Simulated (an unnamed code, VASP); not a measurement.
# KMgF3: VASP beside the unnamed code, part 2 of 3

Wanted: the spread between two codes on one cell, functional and k mesh. The cell is taken from a series of runs on this material, whose earlier steps may have relaxed, scaled, displaced or heated it; both programs get it as it stands.

VASP 6.6.1 and the unnamed code.

So far: The structure; the unnamed code: zone-centre phonons, RPBE.

## Step 3: VASP: zone-centre phonons, RPBE

Level of this step: RPBE; plane waves and PAW (K_sv, Mg, F) (VASP).

The same cell, functional and mesh now go to VASP, with its own data sets.

Lines of VASP's logs that name or quote its potential files are left out.

File INCAR:

```
SYSTEM = KMgF3
PREC = Accurate
ENCUT = 600
EDIFF = 1E-08
NELM = 120
ISMEAR = 0
SIGMA = 0.01
LREAL = .FALSE.
ALGO = Normal
GGA = RP
NBANDS = 22
LORBIT = 11
LWAVE = .FALSE.
LCHARG = .FALSE.
ISIF = 2
IBRION = 8
LEPSILON = .TRUE.
LASPH = .TRUE.
GGA_COMPAT = .FALSE.
EFERMI = MIDGAP
KPAR = 2
```

File POSCAR:

```
KMgF3
1.0
    4.1375418532      0.0000000000      0.0000000000
    0.0000000000      4.1375418532      0.0000000000
    0.0000000000      0.0000000000      4.1375418532
K Mg F
1 1 3
Direct
    0.5000000000      0.5000000000      0.5000000000
    0.0000000000      0.0000000000      0.0000000000
    0.5000000000      0.0000000000      0.0000000000
    0.0000000000      0.5000000000      0.0000000000
    0.0000000000      0.0000000000      0.5000000000
```

File KPOINTS:

```
Automatic mesh
0
Gamma
6 6 6
0 0 0
```

PAW data sets: K_sv, Mg and F (PBE family, release 64).

Run with:

```bash
$ mpirun -np 2 vasp_std
```

The program printed:

```text
[banner, memory and clock lines left out]
running    2 mpi-ranks, on    1 nodes
 distrk:  each k-point on    1 cores,    2 groups
 distr:  one band on    1 cores,    1 groups

 POSCAR found type information on POSCAR K MgF
 POSCAR found :  3 types and       5 ions
|                                                                             |
|               ----> ADVICE to this user running VASP <----                  |
|                                                                             |
|     You enforced a specific xc type in the INCAR file but a different       |
|     [... a line on the potential file left out ...]
|     I HOPE YOU KNOW WHAT YOU ARE DOING!                                     |
|                                                                             |

 LDA part: xc-table for (Slater+PW92), standard interpolation
 POSCAR, INCAR and KPOINTS ok, starting setup
 FFT: planning ... GRIDC
 FFT: planning ... GRID_SOFT
 FFT: planning ... GRID
 WAVECAR not read
 entering main loop
       N       E                     dE             d eps       ncg     rms          rms(c)
DAV:   1     0.253939285103E+03    0.25394E+03   -0.18774E+04   920   0.154E+03
DAV:   2    -0.110396119300E+02   -0.26498E+03   -0.25244E+03  1148   0.376E+02
DAV:   3    -0.248729846553E+02   -0.13833E+02   -0.13776E+02  1186   0.823E+01
DAV:   4    -0.255030047067E+02   -0.63002E+00   -0.62927E+00  1426   0.109E+01
DAV:   5    -0.255074153126E+02   -0.44106E-02   -0.44105E-02  1134   0.870E-01    0.915E+00
DAV:   6    -0.231965366248E+02    0.23109E+01   -0.87561E+00  1048   0.204E+01    0.343E+00
DAV:   7    -0.232180885293E+02   -0.21552E-01   -0.23216E-01  1166   0.301E+00    0.215E+00
DAV:   8    -0.232468747142E+02   -0.28786E-01   -0.11516E-01  1104   0.336E+00    0.361E-01
DAV:   9    -0.232480286867E+02   -0.11540E-02   -0.24888E-02  1114   0.113E+00    0.178E-01
DAV:  10    -0.232483034405E+02   -0.27475E-03   -0.23495E-03  1072   0.373E-01    0.653E-02
DAV:  11    -0.232483219269E+02   -0.18486E-04   -0.77117E-05  1084   0.770E-02    0.210E-02
DAV:  12    -0.232483285893E+02   -0.66624E-05   -0.69580E-06  1062   0.210E-02    0.314E-03
DAV:  13    -0.232483292392E+02   -0.64984E-06   -0.17160E-06  1078   0.100E-02    0.110E-03
DAV:  14    -0.232483293790E+02   -0.13980E-06   -0.51801E-07  1020   0.538E-03    0.670E-04
DAV:  15    -0.232483293441E+02    0.34877E-07   -0.29595E-08  1008   0.128E-03    0.225E-04
DAV:  16    -0.232483293264E+02    0.17690E-07   -0.65199E-09   704   0.597E-04    0.521E-05
DAV:  17    -0.232483293305E+02   -0.40823E-08   -0.48481E-10   554   0.175E-04
   1 F= -.23248329E+02 E0= -.23248329E+02  d E =0.000000E+00
 Linear response reoptimize wavefunctions to high precision
DAV:   1    -0.232483293313E+02   -0.84810E-09   -0.87981E-11   602   0.599E-05
DAV:   2    -0.232483293313E+02    0.18190E-10   -0.28779E-11   524   0.269E-05
 Linear response G [H, r] |phi>, progress :
  Direction:   1
       N       E                     dE             d eps       ncg     rms
RMM:   1    -0.104763937199E+03   -0.10476E+03    0.39944E+02  1605   0.110E+02
RMM:   2    -0.105752852812E+03   -0.98892E+00   -0.62034E+00  1543   0.181E+01
RMM:   3    -0.106003670006E+03   -0.25082E+00   -0.12426E+00  1793   0.409E+00
RMM:   4    -0.106046658272E+03   -0.42988E-01   -0.23535E-01  1796   0.125E+00
RMM:   5    -0.106056349808E+03   -0.96915E-02   -0.70198E-02  1871   0.568E-01
RMM:   6    -0.106058529058E+03   -0.21792E-02   -0.24122E-02  1869   0.291E-01
RMM:   7    -0.106059388335E+03   -0.85928E-03   -0.50940E-03  1780   0.141E-01
RMM:   8    -0.106059613159E+03   -0.22482E-03   -0.65253E-03  1686   0.707E-02
RMM:   9    -0.106059666857E+03   -0.53698E-04    0.11024E-03  1601   0.325E-02
RMM:  10    -0.106059677944E+03   -0.11088E-04   -0.41368E-03  1521   0.166E-02
RMM:  11    -0.106059680237E+03   -0.22929E-05    0.19547E-03  1502   0.946E-03
RMM:  12    -0.106059681168E+03   -0.93070E-06    0.24774E-03  1474   0.604E-03
RMM:  13    -0.106059680973E+03    0.19461E-06    0.12114E-03  1467   0.423E-03
RMM:  14    -0.106059681243E+03   -0.26944E-06    0.42561E-04  1436   0.327E-03
RMM:  15    -0.106059681655E+03   -0.41219E-06    0.21592E-04  1412   0.272E-03
RMM:  16    -0.106059681432E+03    0.22271E-06    0.33209E-04  1328   0.244E-03
RMM:  17    -0.106059681594E+03   -0.16158E-06    0.15925E-04  1224   0.228E-03
RMM:  18    -0.106059681432E+03    0.16210E-06    0.21864E-04  1126   0.221E-03
RMM:  19    -0.106059681606E+03   -0.17417E-06    0.26171E-04  1071   0.215E-03
RMM:  20    -0.106059681445E+03    0.16066E-06    0.21390E-04  1009   0.213E-03
 Linear response G [H, r] |phi>, progress :
  Direction:   2
       N       E                     dE             d eps       ncg     rms
RMM:   1    -0.106450120432E+03   -0.10645E+03    0.39721E+02  1573   0.112E+02
[...]
RMM:  14    -0.219212189904E+00   -0.16766E-06    0.54011E-08  2614   0.176E-04    0.138E-05
RMM:  15    -0.219212195469E+00   -0.55647E-08    0.12088E-08  2462   0.118E-04    0.201E-05
 change of polarisation eV/A/(eV/A) component  1 :     0.390    -0.026    -0.023
 dielectric tensor                  component  1 :     1.996    -0.065    -0.060
 Linear response to external field, progress :
  Direction:   2
       N       E                     dE             d eps       ncg     rms          rms(c)
[...]
RMM:  14    -0.219212239870E+00   -0.18167E-06   -0.12668E-08  2601   0.164E-04    0.113E-05
RMM:  15    -0.219212244642E+00   -0.47719E-08   -0.14184E-09  2345   0.107E-04    0.957E-06
 change of polarisation eV/A/(eV/A) component  3 :    -0.020    -0.029     0.390
 dielectric tensor                  component  3 :    -0.051    -0.074     1.996
 Linear response DOF=           4
 Linear response progress:
  Degree of freedom:   1/  4
       N       E                     dE             d eps       ncg     rms          rms(c)
RMM:   1    -0.312850673055E+00   -0.31285E+00    0.14734E-01  2932   0.248E+00
RMM:   2    -0.315457006615E+00   -0.26063E-02   -0.24111E-02  2846   0.594E-01    0.384E-02
RMM:   3    -0.317449409372E+00   -0.19924E-02   -0.36691E-03  3309   0.196E-01    0.349E-02
RMM:   4    -0.317826225417E+00   -0.37682E-03   -0.40487E-04  3517   0.542E-02    0.343E-02
RMM:   5    -0.318015265905E+00   -0.18904E-03   -0.15137E-04  3307   0.363E-02    0.559E-03
RMM:   6    -0.318081287655E+00   -0.66022E-04   -0.12424E-05  3467   0.113E-02    0.284E-03
RMM:   7    -0.318096648833E+00   -0.15361E-04   -0.37293E-06  3481   0.508E-03    0.156E-03
RMM:   8    -0.318099479858E+00   -0.28310E-05    0.31285E-06  3657   0.172E-03    0.102E-03
RMM:   9    -0.318095802810E+00    0.36770E-05    0.46374E-07  3675   0.868E-04    0.200E-04
RMM:  10    -0.318096156876E+00   -0.35407E-06    0.11848E-07  3726   0.408E-04    0.784E-05
RMM:  11    -0.318096371322E+00   -0.21445E-06    0.92656E-08  3736   0.180E-04    0.127E-05
RMM:  12    -0.318096377239E+00   -0.59178E-08   -0.10359E-07  3787   0.874E-05    0.350E-06
RMM:  13    -0.318096387530E+00   -0.10291E-07    0.38161E-09  3527   0.489E-05    0.236E-06
RMM:  14    -0.318096385437E+00    0.20926E-08   -0.26216E-08  3192   0.328E-05    0.670E-07
 first order change of Fermi-energy  -0.13002E-03
 force on displaced ion       1 direction 1 :  -1.786  -0.000   0.000
 Born effective charge ion    1 direction 1 :   1.175   0.000   0.000
 Linear response progress:
  Degree of freedom:   2/  4
       N       E                     dE             d eps       ncg     rms          rms(c)
RMM:   1    -0.243282315039E-02   -0.24328E-02    0.88423E-03  3193   0.480E-01
RMM:   2    -0.242128363208E-02    0.11540E-04   -0.10380E-04  3021   0.634E-02    0.399E-02
RMM:   3    -0.236298592083E-02    0.58298E-04   -0.28205E-05  2879   0.309E-02    0.238E-02
RMM:   4    -0.231179349073E-02    0.51192E-04   -0.56330E-05  3015   0.445E-02    0.320E-03
RMM:   5    -0.228909182216E-02    0.22702E-04   -0.49389E-06  3024   0.151E-02    0.876E-04
RMM:   6    -0.228758685382E-02    0.15050E-05   -0.59963E-07  3319   0.312E-03    0.634E-04
RMM:   7    -0.228589235632E-02    0.16945E-05   -0.12890E-07  3344   0.179E-03    0.174E-04
RMM:   8    -0.228641221521E-02   -0.51986E-06   -0.25732E-08  3385   0.584E-04    0.833E-05
RMM:   9    -0.228635283030E-02    0.59385E-07   -0.69460E-09  3420   0.283E-04    0.224E-05
RMM:  10    -0.228641619437E-02   -0.63364E-07    0.67196E-09  3554   0.111E-04    0.117E-05
RMM:  11    -0.228639740924E-02    0.18785E-07    0.25106E-08  3550   0.525E-05    0.546E-06
RMM:  12    -0.228639631563E-02    0.10936E-08   -0.54443E-09  3458   0.238E-05    0.186E-06
 first order change of Fermi-energy   0.19213E-04
 force on displaced ion       2 direction 1 :  -6.186   0.000  -0.000
 Born effective charge ion    2 direction 1 :   2.033   0.000   0.000
 Linear response progress:
  Degree of freedom:   3/  4
       N       E                     dE             d eps       ncg     rms          rms(c)
RMM:   1    -0.536853857073E+00   -0.53685E+00    0.80838E-01  2937   0.380E+00
RMM:   2    -0.537041378955E+00   -0.18752E-03   -0.61883E-03  2884   0.459E-01    0.111E-01
RMM:   3    -0.538747335671E+00   -0.17060E-02   -0.67258E-04  2752   0.138E-01    0.615E-02
RMM:   4    -0.541167642228E+00   -0.24203E-02   -0.67117E-04  2860   0.133E-01    0.150E-02
RMM:   5    -0.541128640760E+00    0.39001E-04   -0.60014E-05  3264   0.300E-02    0.303E-03
RMM:   6    -0.541092606237E+00    0.36035E-04   -0.10346E-05  3299   0.100E-02    0.879E-04
RMM:   7    -0.541102663040E+00   -0.10057E-04   -0.18394E-06  3289   0.395E-03    0.273E-04
RMM:   8    -0.541096786135E+00    0.58769E-05   -0.27896E-08  3524   0.173E-03    0.976E-05
RMM:   9    -0.541096525037E+00    0.26110E-06   -0.15148E-07  3536   0.832E-04    0.397E-05
RMM:  10    -0.541096708618E+00   -0.18358E-06   -0.19022E-07  3699   0.346E-04    0.206E-05
RMM:  11    -0.541096858935E+00   -0.15032E-06    0.57354E-09  3467   0.200E-04    0.756E-06
RMM:  12    -0.541096779058E+00    0.79877E-07    0.65352E-08  3617   0.105E-04    0.164E-06
RMM:  13    -0.541096781606E+00   -0.25484E-08    0.41238E-09  3349   0.717E-05    0.765E-07
 first order change of Fermi-energy  -0.46561E-04
 force on displaced ion       3 direction 1 :  -7.374  -0.000   0.000
 Born effective charge ion    3 direction 1 :  -1.295   0.000   0.000
 Linear response progress:
  Degree of freedom:   4/  4
       N       E                     dE             d eps       ncg     rms          rms(c)
RMM:   1    -0.537133255789E+00   -0.53713E+00    0.64405E-01  4813   0.375E+00
RMM:   2    -0.536168349559E+00    0.96491E-03   -0.50379E-03  4522   0.460E-01    0.861E-02
RMM:   3    -0.537754037103E+00   -0.15857E-02   -0.46043E-04  4410   0.127E-01    0.472E-02
RMM:   4    -0.539835216338E+00   -0.20812E-02   -0.33791E-04  4374   0.102E-01    0.118E-02
RMM:   5    -0.539927977958E+00   -0.92762E-04   -0.37241E-05  5222   0.264E-02    0.293E-03
RMM:   6    -0.539863733052E+00    0.64245E-04   -0.64890E-06  5338   0.887E-03    0.104E-03
RMM:   7    -0.539869323224E+00   -0.55902E-05   -0.13462E-06  5492   0.381E-03    0.373E-04
RMM:   8    -0.539865997523E+00    0.33257E-05   -0.30513E-07  5650   0.165E-03    0.218E-04
RMM:   9    -0.539866599432E+00   -0.60191E-06    0.65597E-09  5561   0.825E-04    0.479E-05
RMM:  10    -0.539866364219E+00    0.23521E-06    0.18421E-07  5928   0.353E-04    0.351E-05
RMM:  11    -0.539866418508E+00   -0.54289E-07    0.78364E-08  5841   0.187E-04    0.641E-06
RMM:  12    -0.539866517833E+00   -0.99325E-07    0.32586E-09  5868   0.974E-05    0.990E-06
RMM:  13    -0.539866517982E+00   -0.14871E-09    0.45439E-09  5814   0.601E-05    0.425E-06
 first order change of Fermi-energy   0.51360E-04
 force on displaced ion       3 direction 2 :   0.000  -2.667   0.000
 Born effective charge ion    3 direction 2 :   0.000  -0.957   0.000
 Born effective charges drift removed
 Linear response finished
```

Hardware: 2 MPI ranks of Intel Xeon 6975P-C (Granite Rapids), shared host.

(Continued in part 3 of 3.)

[Lines on the potential files, build, host, timing and source positions are cut from VASP's logs without a mark.]

[Logs are printed without paths, hosts, clocks, repeated set-up lines and the standing remarks that a program may print on its own settings, such as how far it seeks lower states.]

[Hosts, paths, dates, database ids (printed as entryN), source tags and the programs' standing remarks are cut or masked in the printed files.]

[VASP runs that did not converge can be left out without a line of their own.]
